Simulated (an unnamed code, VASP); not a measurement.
# Cross-check of KMnF3 between VASP and the unnamed code, part 3 of 3

One calculation is typed for both programs; each brings its own data sets. How far apart do they land? The cell is taken from a series of runs on this material, whose earlier steps may have relaxed, scaled, displaced or heated it; both programs get it as it stands.

VASP 6.6.1 and the unnamed code.

So far: The starting structure; the unnamed code: relaxation of cell and atoms, PBEsol, pair 1; VASP: relaxation of cell and atoms, PBEsol, pair 1; Comparison; the unnamed code: relaxation of cell and atoms, PBEsol, pair 2.

**6. VASP: relaxation of cell and atoms, PBEsol, pair 2**

Level of this step: PBEsol, spin-polarised from an antiferromagnetic start; plane waves and PAW (K_sv, Mn_pv, F) (VASP).

The same cell, functional, mesh and smearing now go to VASP, with its own data sets.

INCAR reads:

```
SYSTEM = KMnF3
PREC = Accurate
ENCUT = 600
EDIFF = 1E-07
NELM = 200
ISMEAR = 0
SIGMA = 0.02
LREAL = .FALSE.
ALGO = Normal
GGA = PS
NBANDS = 58
ISPIN = 2
MAGMOM = 0 0 4.08 -4.08 -0 -0 -0 -0 -0 -0
LASPH = .TRUE.
LMAXMIX = 4
LORBIT = 11
LWAVE = .FALSE.
LCHARG = .FALSE.
ISIF = 3
IBRION = 2
NSW = 80
EDIFFG = -0.005
GGA_COMPAT = .FALSE.
NELMIN = 4
KPAR = 2
```

POSCAR reads:

```
KMnF3
1.0
    2.9462080000      1.7009940000      4.7782430000
   -2.9462080000      1.7009940000      4.7782430000
    0.0000000000     -3.4019870000      4.7782430000
K Mn F
2 2 6
Direct
    0.7499987580      0.7499987580      0.7499989785
    0.2500012138      0.2500012138      0.2500012872
    0.0000000000      0.0000000000      0.0000000000
    0.4999999859      0.4999999859      0.5000001329
    0.7499970210      0.2150639816      0.2849361197
    0.2500028810      0.7849359204      0.7150640762
    0.2150638530      0.2849360412      0.7499972281
    0.7849360490      0.7150638608      0.2500029678
    0.7150639458      0.2500027553      0.7849361765
    0.2849359562      0.7499971467      0.2150640195
```

KPOINTS reads:

```
Automatic mesh
0
Gamma
6 6 6
0 0 0
```

PAW data sets: K_sv, Mn_pv and F (PBE family, release 64).

Run with:

```bash
$ mpirun -np 2 vasp_std
```

Numbers of over 12 decimals in the logs are rounded to 6 here.

The log of the run:

```text
[banner, memory and clock lines left out]
running    2 mpi-ranks, on    1 nodes
[...]
[... a notice as in an earlier step ...]

 LDA part: xc-table for (Slater+PW92), standard interpolation
 POSCAR, INCAR and KPOINTS ok, starting setup
[...]
entering main loop
       N       E                     dE             d eps       ncg     rms          rms(c)
DAV:   1     0.109163703990E+04    0.10916E+04   -0.49891E+04  7608   0.175E+03
DAV:   2     0.499675204115E+02   -0.10417E+04   -0.98257E+03  7702   0.501E+02
DAV:   3    -0.593562462849E+02   -0.10932E+03   -0.10808E+03  8826   0.170E+02
DAV:   4    -0.631532008994E+02   -0.37970E+01   -0.37795E+01 10320   0.279E+01
[...]
DAV:  14    -0.586788914070E+02   -0.52734E-05   -0.80408E-06  9688   0.144E-02    0.114E-02
DAV:  15    -0.586788928434E+02   -0.14364E-05   -0.13685E-06  9048   0.823E-03    0.255E-03
DAV:  16    -0.586788929082E+02   -0.64827E-07   -0.30609E-07  7840   0.309E-03
   1 F= -.58678893E+02 E0= -.58678893E+02  d E =-.586789E+02  mag=    -0.0000
[...]
N       E                     dE             d eps       ncg     rms          rms(c)
DAV:   1    -0.586794196770E+02   -0.52683E-03   -0.11184E-02  8294   0.674E-01    0.189E-01
DAV:   2    -0.586789418907E+02    0.47779E-03   -0.15473E-03  8408   0.209E-01    0.103E-01
DAV:   3    -0.586789230490E+02    0.18842E-04   -0.11305E-04  8678   0.713E-02    0.412E-02
DAV:   4    -0.586789155458E+02    0.75032E-05   -0.15963E-05  9736   0.164E-02    0.259E-02
DAV:   5    -0.586789150114E+02    0.53438E-06   -0.46867E-06 11406   0.985E-03    0.102E-02
DAV:   6    -0.586789154321E+02   -0.42072E-06   -0.40496E-07  9072   0.455E-03    0.487E-03
DAV:   7    -0.586789159196E+02   -0.48750E-06   -0.10475E-07  6184   0.187E-03    0.776E-04
DAV:   8    -0.586789159488E+02   -0.29191E-07   -0.28506E-08  5096   0.960E-04
   2 F= -.58678916E+02 E0= -.58678916E+02  d E =-.230406E-04  mag=    -0.0000
 trial-energy change:   -0.000023  1 .order   -0.000024   -0.000040   -0.000008
 step:   1.3742(harm=  1.2707)  dis= 0.00016  next Energy=   -58.678917 (dE=-0.246E-04)
 reached required accuracy - stopping structural energy minimisation
```

OUTCAR, selected parts (step 6):

```text
  Total       -0.0012263     -0.0012263     -0.0212237      0.0000000     -0.0000000      0.0000000
  in kB       -0.0136852     -0.0136852     -0.2368434      0.0000000     -0.0000000      0.0000000
  external PRESSURE =      -0.0880713 kB  Pullay stress =       0.0000000 kB

 POSITION                                       TOTAL-FORCE (eV/Angst)
 -----------------------------------------------------------------------------------
      0.00000     -0.00000     10.74764        -0.000000      0.000000      0.000000
      0.00000      0.00000      3.58257        -0.000000      0.000000      0.000000
     -0.00000     -0.00000      0.00000        -0.000000     -0.000000     -0.000000
      0.00000     -0.00000      7.16510        -0.000000     -0.000000     -0.000000
      1.57564      0.67217      5.97090        -0.000928      0.001607     -0.000000
     -1.57564     -0.67217      8.35930         0.000928     -0.001607      0.000000
     -0.20570     -1.70063      5.97090         0.001855      0.000000      0.000000
      0.20570      1.70063      8.35930        -0.001855      0.000000     -0.000000
      1.36994     -1.02846      8.35930         0.000928      0.001607     -0.000000
     -1.36994      1.02846      5.97090        -0.000928     -0.001607      0.000000
 -----------------------------------------------------------------------------------
    total drift:                               -0.000007      0.001309     -0.229896

  FREE ENERGIE OF THE ION-ELECTRON SYSTEM (eV)
  ---------------------------------------------------
  free  energy   TOTEN  =       -58.6789159488 eV

  energy  without entropy=      -58.6789159488  energy(sigma->0) =      -58.67891595

 magnetization (x)
# of ion       s       p       d       tot
------------------------------------------
    1        0.000   0.000   0.000   0.000
    2        0.000   0.000   0.000   0.000
    3        0.012   0.015   4.446   4.473
    4       -0.012  -0.015  -4.446  -4.473
    5        0.000   0.000   0.000   0.000
    6        0.000   0.000   0.000   0.000
    7        0.000   0.000   0.000   0.000
    8        0.000   0.000   0.000   0.000
    9        0.000   0.000   0.000   0.000
   10        0.000   0.000   0.000   0.000
--------------------------------------------------
tot          0.000   0.000   0.000   0.000

[... 1 part as in an earlier step ...]

[... 3 further parts left out ...]
[key lines of the parts left out:]
E-fermi :   2.4044
```

**7. Side by side**

What differs besides the data sets and the points named for the pairs above, as far as they apply: the data sets hold 90 valence electrons in the unnamed code (on its PAW soft_1 files) and 86 in VASP. Total energies have different zeros and are not compared.

Both answers:

```csv
quantity,unnamed code,VASP,difference
volume (Å³),143.68,143.57,+0.07 %
"edge a after relaxation, in the typed setting (Å)",5.866,5.864,+0.03 %
moment on Mn4 (μB),-4.08,-4.47,+0.40
moment on Mn3 (μB),4.08,4.47,-0.40
```

**8. What came out**

```yaml
difference_in_volume_relaxation_of_cell_and_atoms_pbesol_pair_1: 0.083 %
difference_in_volume_relaxation_of_cell_and_atoms_pbesol_pair_2: 0.073 %
```

In words: The difference in volume is 0.083 % (relaxation of cell and atoms, PBEsol, pair 1), within the 1.2 % picked in this series as the mark of a large difference, as far as the stopping tolerances let one tell. The data sets hold unlike numbers of valence electrons (90 in the unnamed code and 86 in VASP), so part of the differences may come from the potentials. How closely two codes agree says nothing of how well the functional describes the real material.

[Lines on the potential files, build, host, timing and source positions are cut from VASP's logs without a mark.]

[Logs are printed without paths, hosts, clocks, repeated set-up lines and the standing remarks that a program may print on its own settings, such as how far it seeks lower states.]

[Hosts, paths, dates, database ids (printed as entryN), source tags and the programs' standing remarks are cut or masked in the printed files.]

[VASP runs that did not converge can be left out without a line of their own.]
